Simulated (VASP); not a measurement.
# TiSb: the relaxed cell at several levels, part 2 of 3

How close do the usual functionals, with and without dispersion, come to the cell of TiSb? LASPH is on for some levels and off for others; the table marks which. The start is a cell from a database of measured crystal structures.

VASP 6.6.1, plane waves and PAW; the level of theory is named at each step.

Still holding for the runs below: The k-mesh is coarse for a metal.

So far. Step 2 (Relaxation with PBEsol): It ends with forces that vanish by symmetry and a pressure of 0.00 GPa. The volume lies -7.0 % from that of the database's start, which holds the thermal and zero-point expansion of its experiment. The conventional cell has a = 3.969 and c = 6.245 Å.

## 3. Relaxation with LDA

This step: LDA; plane waves and PAW (Ti_sv, Sb) (VASP 6.6.1).

LDA, the lowest rung, knows the local density alone.

INCAR reads:

```
SYSTEM = TiSb
PREC = Accurate
ENCUT = 520
EDIFF = 1E-06
NELM = 100
ISMEAR = -1
SIGMA = 0.05
LREAL = .FALSE.
ALGO = Normal
GGA = CA
NBANDS = 23
LORBIT = 11
LWAVE = .FALSE.
LCHARG = .FALSE.
KPAR = 2
IBRION = 2
NSW = 60
ISIF = 3
EDIFFG = -0.01
```

POSCAR reads:

```
TiSb
1.0
    4.1033000000      0.0000000000      0.0000000000
   -2.0516500000      3.5535620393      0.0000000000
    0.0000000000      0.0000000000      6.2836000000
Ti Sb
2 2
Direct
    0.0000000000      0.0000000000      0.0000000000
    0.0000000000      0.0000000000      0.5000000000
    0.3333333333      0.6666666667      0.2500000000
    0.6666666667      0.3333333333      0.7500000000
```

KPOINTS reads:

```
Automatic mesh
0
Gamma
6 6 4
0 0 0
```

PAW data sets: Ti_sv and Sb (PBE family, release 64).

Started as:

```bash
$ mpirun -np 2 vasp_std
```

The log of the run:

```text
[banner, memory and clock lines left out]
running    2 mpi-ranks, on    1 nodes
 distrk:  each k-point on    1 cores,    2 groups
 distr:  one band on    1 cores,    1 groups

 POSCAR found type information on POSCAR TiSb
 POSCAR found :  2 types and       4 ions
 [... a notice as in an earlier step ...]

 LDA part: xc-table for (Slater(with rela. corr.)+CA(PZ))
 , standard interpolation
 POSCAR, INCAR and KPOINTS ok, starting setup
 FFT: planning ... GRIDC
 FFT: planning ... GRID_SOFT
 FFT: planning ... GRID
 WAVECAR not read
 entering main loop
       N       E                     dE             d eps       ncg     rms          rms(c)
DAV:   1     0.338204440434E+03    0.33820E+03   -0.15827E+04   966   0.149E+03
DAV:   2     0.450438738999E+01   -0.33370E+03   -0.32649E+03  1008   0.426E+02
DAV:   3    -0.300236758149E+02   -0.34528E+02   -0.33752E+02  1688   0.122E+02
DAV:   4    -0.325171768500E+02   -0.24935E+01   -0.24767E+01  1435   0.284E+01
DAV:   5    -0.326877387723E+02   -0.17056E+00   -0.17043E+00  1417   0.591E+00    0.139E+01
DAV:   6    -0.293019098332E+02    0.33858E+01   -0.37193E+01  1251   0.437E+01    0.585E+00
DAV:   7    -0.287588690254E+02    0.54304E+00   -0.66145E+00  1272   0.189E+01    0.320E+00
DAV:   8    -0.287113373280E+02    0.47532E-01   -0.73749E-01  1330   0.598E+00    0.116E+00
DAV:   9    -0.286911263677E+02    0.20211E-01   -0.15914E-01  1301   0.316E+00    0.352E-01
DAV:  10    -0.286916519078E+02   -0.52554E-03   -0.48361E-03  1418   0.586E-01    0.968E-02
DAV:  11    -0.286917305329E+02   -0.78625E-04   -0.13060E-03  1458   0.248E-01    0.802E-02
DAV:  12    -0.286916661206E+02    0.64412E-04   -0.48810E-04  1307   0.156E-01    0.672E-03
DAV:  13    -0.286916660621E+02    0.58522E-07   -0.85617E-06  1160   0.237E-02
   1 F= -.28691666E+02 E0= -.28673970E+02  d E =-.286917E+02
 curvature:   0.00 expect dE= 0.000E+00 dE for cont linesearch  0.000E+00
 trial: gam= 0.00000 g(F)=  0.638E-49 g(S)=  0.769E+00 ort = 0.000E+00 (trialstep = 0.100E+01)
 search vector abs. value=  0.769E+00
 bond charge predicted
       N       E                     dE             d eps       ncg     rms          rms(c)
DAV:   1    -0.390202381600E+02   -0.10329E+02   -0.24743E+02  1095   0.167E+02    0.266E+01
DAV:   2    -0.296774869258E+02    0.93428E+01   -0.56497E+01  1214   0.757E+01    0.778E+00
DAV:   3    -0.286903862840E+02    0.98710E+00   -0.54504E+00  1292   0.151E+01    0.353E+00
DAV:   4    -0.285975293455E+02    0.92857E-01   -0.19484E+00  1577   0.836E+00    0.223E+00
DAV:   5    -0.286694705940E+02   -0.71941E-01   -0.20301E-01  1287   0.412E+00    0.726E-01
DAV:   6    -0.287294985306E+02   -0.60028E-01   -0.21330E-01  1450   0.231E+00    0.540E-01
DAV:   7    -0.287314089248E+02   -0.19104E-02   -0.15667E-02  1386   0.979E-01    0.268E-01
DAV:   8    -0.287319607888E+02   -0.55186E-03   -0.17544E-03  1358   0.312E-01    0.932E-02
DAV:   9    -0.287321537795E+02   -0.19299E-03   -0.48443E-04  1244   0.165E-01    0.270E-02
DAV:  10    -0.287321559177E+02   -0.21382E-05   -0.85580E-05  1345   0.509E-02    0.149E-02
DAV:  11    -0.287321581696E+02   -0.22519E-05   -0.11025E-05  1233   0.243E-02    0.364E-03
DAV:  12    -0.287321582014E+02   -0.31825E-07   -0.83435E-07   729   0.646E-03
   2 F= -.28732158E+02 E0= -.28716881E+02  d E =-.404921E-01
[...]
3 F= -.28913519E+02 E0= -.28897248E+02  d E =-.221853E+00
[...]
4 F= -.28913540E+02 E0= -.28897295E+02  d E =-.221874E+00
[...]
5 F= -.28916946E+02 E0= -.28900924E+02  d E =-.340575E-02
[...]
6 F= -.28920452E+02 E0= -.28905111E+02  d E =-.691114E-02
[...]
7 F= -.28920457E+02 E0= -.28905152E+02  d E =-.691699E-02
[...]
8 F= -.28920415E+02 E0= -.28905067E+02  d E =0.429581E-04
 trial-energy change:    0.000043  1 .order    0.000038   -0.000142    0.000218
 step:   0.5136(harm=  0.5392)  dis= 0.00000  next Energy=   -28.920484 (dE=-0.264E-04)
 bond charge predicted
       N       E                     dE             d eps       ncg     rms          rms(c)
DAV:   1    -0.289215167921E+02   -0.11022E-02   -0.23771E-02  1151   0.174E+00    0.266E-01
DAV:   2    -0.289207424629E+02    0.77433E-03   -0.11068E-02  1347   0.901E-01    0.877E-02
DAV:   3    -0.289205019639E+02    0.24050E-03   -0.13608E-03  1346   0.258E-01    0.452E-02
DAV:   4    -0.289204739938E+02    0.27970E-04   -0.28980E-04  1532   0.106E-01    0.226E-02
DAV:   5    -0.289204775437E+02   -0.35499E-05   -0.14336E-05  1272   0.309E-02    0.139E-02
DAV:   6    -0.289204841106E+02   -0.65669E-05   -0.40796E-06  1260   0.123E-02    0.587E-03
DAV:   7    -0.289204868048E+02   -0.26941E-05   -0.94427E-06  1450   0.118E-02    0.293E-03
DAV:   8    -0.289204868575E+02   -0.52681E-07   -0.20333E-07   511   0.353E-03
   9 F= -.28920487E+02 E0= -.28905165E+02  d E =-.293973E-04
 curvature:  -0.27 expect dE=-0.237E-08 dE for cont linesearch -0.226E-08
 trial: gam=-0.00899 g(F)=  0.736E-49 g(S)=  0.881E-08 ort = 0.932E-06 (trialstep = 0.120E+01)
 search vector abs. value=  0.523E-09
 reached required accuracy - stopping structural energy minimisation
```

Elapsed: 3.4 min, on 2 MPI ranks of AMD EPYC 7R43, shared host; peak memory 0.3 GiB; 6.5 min of CPU time.

From OUTCAR (step 3):

```text
 Found     21 irreducible k-points:

   NELECT =      34.0000    total number of electrons

 E-fermi :   8.7858

 k-point     1 :       0.0000    0.0000    0.0000
  band No.  band energies     occupation
    ...
     14       7.6488      2.00000
     15       8.5455      1.98378
     16       8.5455      1.98378
     17       8.7822      1.03633
     18       8.7822      1.03632
     19      10.1006      0.00000
     20      10.1006      0.00000
     21      10.1706      0.00000
     22      10.1706      0.00000
     23      10.6222      0.00000

 k-point     2 :       0.1667   -0.0000    0.0000
  band No.  band energies     occupation
    ...
     13       6.3304      2.00000
     14       7.1184      2.00000
     15       7.8943      2.00000
     16       7.9065      2.00000
     17       7.9892      2.00000
     18       8.9769      0.04281
     19       9.8302      0.00000
     20       9.8510      0.00000
     21      10.0947      0.00000
     22      10.3647      0.00000
    ...

  Total        0.0003810      0.0003810      0.0006634      0.0000000      0.0000000     -0.0000000
  in kB        0.0073317      0.0073317      0.0127672      0.0000000      0.0000000     -0.0000000
  external PRESSURE =       0.0091435 kB  Pullay stress =       0.0000000 kB

  energy-cutoff  :      520.00
  volume of cell :       83.25
      direct lattice vectors                 reciprocal lattice vectors
     3.936029043  0.000000000 -0.000000000     0.254063166  0.146683437 -0.000000000
    -1.968014521  3.408701141 -0.000000000    -0.000000000  0.293366875 -0.000000000
     0.000000000  0.000000000  6.204819198     0.000000000  0.000000000  0.161165051

 POSITION                                       TOTAL-FORCE (eV/Angst)
 -----------------------------------------------------------------------------------
      3.93603      0.00000     -0.00000        -0.000000     -0.000000     -0.000000
      3.93603      0.00000      3.10241        -0.000000     -0.000000     -0.000000
     -0.00000      2.27247      1.55120        -0.000000      0.000000     -0.000000
      1.96801      1.13623      4.65361         0.000000      0.000000      0.000000
 -----------------------------------------------------------------------------------
    total drift:                                0.000000     -0.000000     -0.000000

  FREE ENERGIE OF THE ION-ELECTRON SYSTEM (eV)
  ---------------------------------------------------
  free  energy   TOTEN  =       -28.9204868575 eV

  energy  without entropy=      -28.8898441390  energy(sigma->0) =      -28.90516550

 total charge
# of ion       s       p       d       tot
------------------------------------------
    1        2.171   6.121   2.000  10.293
    2        2.171   6.121   2.000  10.293
    3        1.130   1.437   0.046   2.612
    4        1.130   1.437   0.046   2.612
--------------------------------------------------
tot          6.603  15.116   4.092  25.811

[... 9 parts as in an earlier step ...]

[... 5 further parts left out ...]
```

The PAW data sets were made with PBE, though LDA sets exist; this is a small mismatch. After so large a change of volume the plane waves of the start cell no longer fit, so the final stress carries a basis-set error.

Relaxation path:

| step | energy less that of the first step (eV) | largest force (eV/Å) | pressure (GPa) | volume (Å³) |
| --- | --- | --- | --- | --- |
| 1 | 0.0000 | 0.0000 | -8.06 | 91.62 |
| 2 | -0.0405 | 0.0000 | 9.85 | 77.17 |
| 3 | -0.2219 | 0.0000 | -0.13 | 83.58 |
| 4 | -0.2219 | 0.0000 | 0.07 | 83.43 |
| 5 | -0.2253 | 0.0000 | 0.07 | 83.36 |
| 6 | -0.2288 | 0.0000 | 0.09 | 83.17 |
| 7 | -0.2288 | 0.0000 | 0.10 | 83.17 |
| 8 | -0.2287 | 0.0000 | -0.16 | 83.39 |
| 9 | -0.2288 | 0.0000 | 0.00 | 83.25 |

| conventional cell, symmetrised | before | after | change |
| --- | --- | --- | --- |
| a (Å) | 4.103 | 3.936 | -4.1 % |
| b (Å) | 4.103 | 3.936 | -4.1 % |
| c (Å) | 6.284 | 6.205 | -1.3 % |
| volume (Å³/atom) | 22.91 | 20.81 | -9.1 % |

Final coordinates:

```xyz
4
Lattice="3.9360 0.0000 0.0000 -1.9680 3.4087 0.0000 0.0000 0.0000 6.2048" Properties=species:S:1:pos:R:3 pbc="T T T"
Ti    0.0000    0.0000    0.0000
Ti    0.0000    0.0000    3.1024
Sb    0.0000    2.2725    1.5512
Sb    1.9680    1.1362    4.6536
```

Numbers from this step:

- free energy (TOTEN): -28.92 eV
- energy at zero smearing: -28.91 eV
- Fermi energy: 8.786 eV
- pressure: 9.14e-4 GPa
- SCF cycles over all ionic steps: 77

It ends at 20.81 Å³/atom, -9.1 % from the start, with 0.00 GPa left. The conventional cell has a = 3.936 and c = 6.205 Å.

## 4. Relaxation with PBE

This step: PBE; plane waves and PAW (Ti_sv, Sb) (VASP 6.6.1).

PBE, the usual starting point, adds the gradient of the density.

INCAR, as its differences from that of step 3:

```diff
@@ -9,3 +9,3 @@
 ALGO = Normal
-GGA = CA
+GGA = PE
 NBANDS = 23
```

POSCAR is that of step 3.

KPOINTS is that of step 3.

Started as:

```bash
$ mpirun -np 2 vasp_std
```

The log of the run:

```text
[banner, memory and clock lines left out]
running    2 mpi-ranks, on    1 nodes
[...]
LDA part: xc-table for (Slater+PW92), standard interpolation
 POSCAR, INCAR and KPOINTS ok, starting setup
[...]
entering main loop
       N       E                     dE             d eps       ncg     rms          rms(c)
DAV:   1     0.342186857521E+03    0.34219E+03   -0.15868E+04   966   0.149E+03
DAV:   2     0.826819202121E+01   -0.33392E+03   -0.32668E+03  1008   0.427E+02
DAV:   3    -0.267260319862E+02   -0.34994E+02   -0.34218E+02  1688   0.123E+02
DAV:   4    -0.292776430795E+02   -0.25516E+01   -0.25357E+01  1442   0.288E+01
[...]
DAV:  12    -0.257925373384E+02    0.82388E-04   -0.56451E-04  1293   0.162E-01    0.710E-03
DAV:  13    -0.257925374852E+02   -0.14682E-06   -0.11618E-05  1259   0.254E-02    0.424E-03
DAV:  14    -0.257925366617E+02    0.82354E-06   -0.78392E-07   784   0.870E-03
   1 F= -.25792537E+02 E0= -.25775058E+02  d E =-.257925E+02
[... from here on, the cycles between the ionic steps are left out ...]
   2 F= -.25802773E+02 E0= -.25786233E+02  d E =-.102367E-01
   3 F= -.25815838E+02 E0= -.25798919E+02  d E =-.233018E-01
   4 F= -.25815830E+02 E0= -.25798900E+02  d E =-.232931E-01
   5 F= -.25816675E+02 E0= -.25799823E+02  d E =-.844762E-03
   6 F= -.25817488E+02 E0= -.25800774E+02  d E =-.165860E-02
   7 F= -.25817602E+02 E0= -.25800964E+02  d E =-.177255E-02
[...]
reached required accuracy - stopping structural energy minimisation
```

Wall time 2.8 min (2 MPI ranks); peak memory 0.37 GiB.

Parts of OUTCAR (step 4):

```text
  Total       -0.0233145     -0.0233145     -0.0198256      0.0000000      0.0000000      0.0000000
  in kB       -0.4207742     -0.4207742     -0.3578069      0.0000000      0.0000000      0.0000000
  external PRESSURE =      -0.3997851 kB  Pullay stress =       0.0000000 kB

 POSITION                                       TOTAL-FORCE (eV/Angst)
 -----------------------------------------------------------------------------------
      4.03935      0.00000      0.00000         0.000000     -0.000000      0.000000
      4.03935      0.00000      3.14126         0.000000     -0.000000      0.000000
     -0.00000      2.33212      1.57063        -0.000000      0.000000     -0.000000
      2.01968      1.16606      4.71189         0.000000     -0.000000      0.000000
 -----------------------------------------------------------------------------------
    total drift:                                0.000000     -0.000000     -0.000000

  FREE ENERGIE OF THE ION-ELECTRON SYSTEM (eV)
  ---------------------------------------------------
  free  energy   TOTEN  =       -25.8176023012 eV

  energy  without entropy=      -25.7843254461  energy(sigma->0) =      -25.80096387

[... 2 parts as in an earlier step ...]

[... 2 further parts left out ...]
[key lines of the parts left out:]
E-fermi :   8.3760
```

The steps of the relaxation:

| step | energy less that of the first step (eV) | largest force (eV/Å) | pressure (GPa) | volume (Å³) |
| --- | --- | --- | --- | --- |
| 1 | 0.0000 | 0.0000 | -2.57 | 91.62 |
| 2 | -0.0102 | 0.0000 | 2.18 | 86.84 |
| 3 | -0.0233 | 0.0000 | 0.03 | 88.83 |
| 4 | -0.0233 | 0.0000 | 0.00 | 88.88 |
| 5 | -0.0241 | 0.0000 | -0.03 | 88.85 |
| 6 | -0.0250 | 0.0000 | -0.02 | 88.80 |
| 7 | -0.0251 | 0.0000 | -0.04 | 88.77 |

```
conventional cell, symmetrised  before  after  change
                         a (Å)   4.103  4.039  -1.6 %
                         b (Å)   4.103  4.039  -1.6 %
                         c (Å)   6.284  6.283  -0.0 %
              volume (Å³/atom)   22.91  22.19  -3.1 %
```

The relaxed structure:

```xyz
4
Lattice="4.0394 0.0000 0.0000 -2.0197 3.4982 0.0000 0.0000 0.0000 6.2825" Properties=species:S:1:pos:R:3 pbc="T T T"
Ti    0.0000    0.0000    0.0000
Ti    0.0000    0.0000    3.1413
Sb    0.0000    2.3321    1.5706
Sb    2.0197    1.1661    4.7119
```

It ends at 22.19 Å³/atom, -3.1 % from the start, with -0.04 GPa left. The conventional cell has a = 4.039 and c = 6.283 Å. Against its usual tendency, PBE gives a cell smaller than the listed one.

## 5. Relaxation with r2SCAN

This step: r2SCAN; plane waves and PAW (Ti_sv, Sb) (VASP 6.6.1).

r2SCAN adds the kinetic-energy density, costs more than a GGA and is run with LASPH.

INCAR, as its differences from that of step 4:

```diff
@@ -9,3 +9,4 @@
 ALGO = Normal
-GGA = PE
+METAGGA = R2SCAN
+LASPH = .TRUE.
 NBANDS = 23
```

POSCAR is that of step 4.

KPOINTS is that of step 4.

Started as:

```bash
$ mpirun -np 2 vasp_std
```

The log of the run:

```text
[banner, memory and clock lines left out]
running    2 mpi-ranks, on    1 nodes
[...]
[... a notice as in an earlier step ...]

 LDA part: xc-table for (None), standard interpolation
 POSCAR, INCAR and KPOINTS ok, starting setup
[...]
entering main loop
       N       E                     dE             d eps       ncg     rms          rms(c)
DAV:   1     0.299527557208E+03    0.29953E+03   -0.16362E+04   966   0.154E+03
DAV:   2    -0.493690713574E+02   -0.34890E+03   -0.34138E+03  1015   0.443E+02
DAV:   3    -0.865574785457E+02   -0.37188E+02   -0.36376E+02  1689   0.129E+02
DAV:   4    -0.896195300919E+02   -0.30621E+01   -0.30392E+01  1458   0.318E+01
[...]
DAV:  12    -0.795468798664E+02   -0.40785E-04   -0.99229E-05  1322   0.780E-02    0.169E-02
DAV:  13    -0.795468690643E+02    0.10802E-04   -0.52635E-05  1310   0.531E-02    0.336E-03
DAV:  14    -0.795468697027E+02   -0.63833E-06   -0.10945E-06   920   0.846E-03
   1 F= -.79546870E+02 E0= -.79529697E+02  d E =-.795469E+02
[... from here on, the cycles between the ionic steps are left out ...]
   2 F= -.79553614E+02 E0= -.79537553E+02  d E =-.674447E-02
   3 F= -.79582315E+02 E0= -.79565759E+02  d E =-.354457E-01
   4 F= -.79582308E+02 E0= -.79565763E+02  d E =-.354378E-01
   5 F= -.79582559E+02 E0= -.79566039E+02  d E =-.251261E-03
   6 F= -.79582775E+02 E0= -.79566318E+02  d E =-.467072E-03
[...]
reached required accuracy - stopping structural energy minimisation
```

The job ended after 11 min (2 MPI ranks; peak memory 0.42 GiB; 22 min of CPU time).

OUTCAR, selected parts (step 5):

```text
  Total        0.0355541      0.0355541      0.0377851      0.0000000      0.0000000      0.0000000
  in kB        0.6459751      0.6459751      0.6865099      0.0000000      0.0000000      0.0000000
  external PRESSURE =       0.6594867 kB  Pullay stress =       0.0000000 kB

 POSITION                                       TOTAL-FORCE (eV/Angst)
 -----------------------------------------------------------------------------------
      0.00000      0.00000      0.00000        -0.000000     -0.000000      0.000000
      0.00000     -0.00000      3.11547        -0.000000      0.000000      0.000000
     -0.00000      2.33394      1.55774         0.000000      0.000000     -0.000000
      2.02125      1.16697      4.67321         0.000000     -0.000000     -0.000000
 -----------------------------------------------------------------------------------
    total drift:                                0.000000     -0.000000      0.000000

  FREE ENERGIE OF THE ION-ELECTRON SYSTEM (eV)
  ---------------------------------------------------
  free  energy   TOTEN  =       -79.5827745782 eV

  energy  without entropy=      -79.5498606630  energy(sigma->0) =      -79.56631762

[... 2 parts as in an earlier step ...]

[... 2 further parts left out ...]
[key lines of the parts left out:]
E-fermi :   8.5724
```

[end of part 2 of 3]

[Lines on the potential files, build, host, timing and source positions are cut from VASP's logs without a mark.]

[Logs are printed without paths, hosts, clocks, repeated set-up lines and the standing remarks that a program may print on its own settings, such as how far it seeks lower states.]

[Hosts, paths, dates, database ids (printed as entryN), source tags and the programs' standing remarks are cut or masked in the printed files.]

[A measured line is paired with the nearest computed mode of its activity, which favours agreement.]

[In band tables of VASP the shares of atoms and orbitals are scaled to a sum of 1 inside the atoms' spheres.]
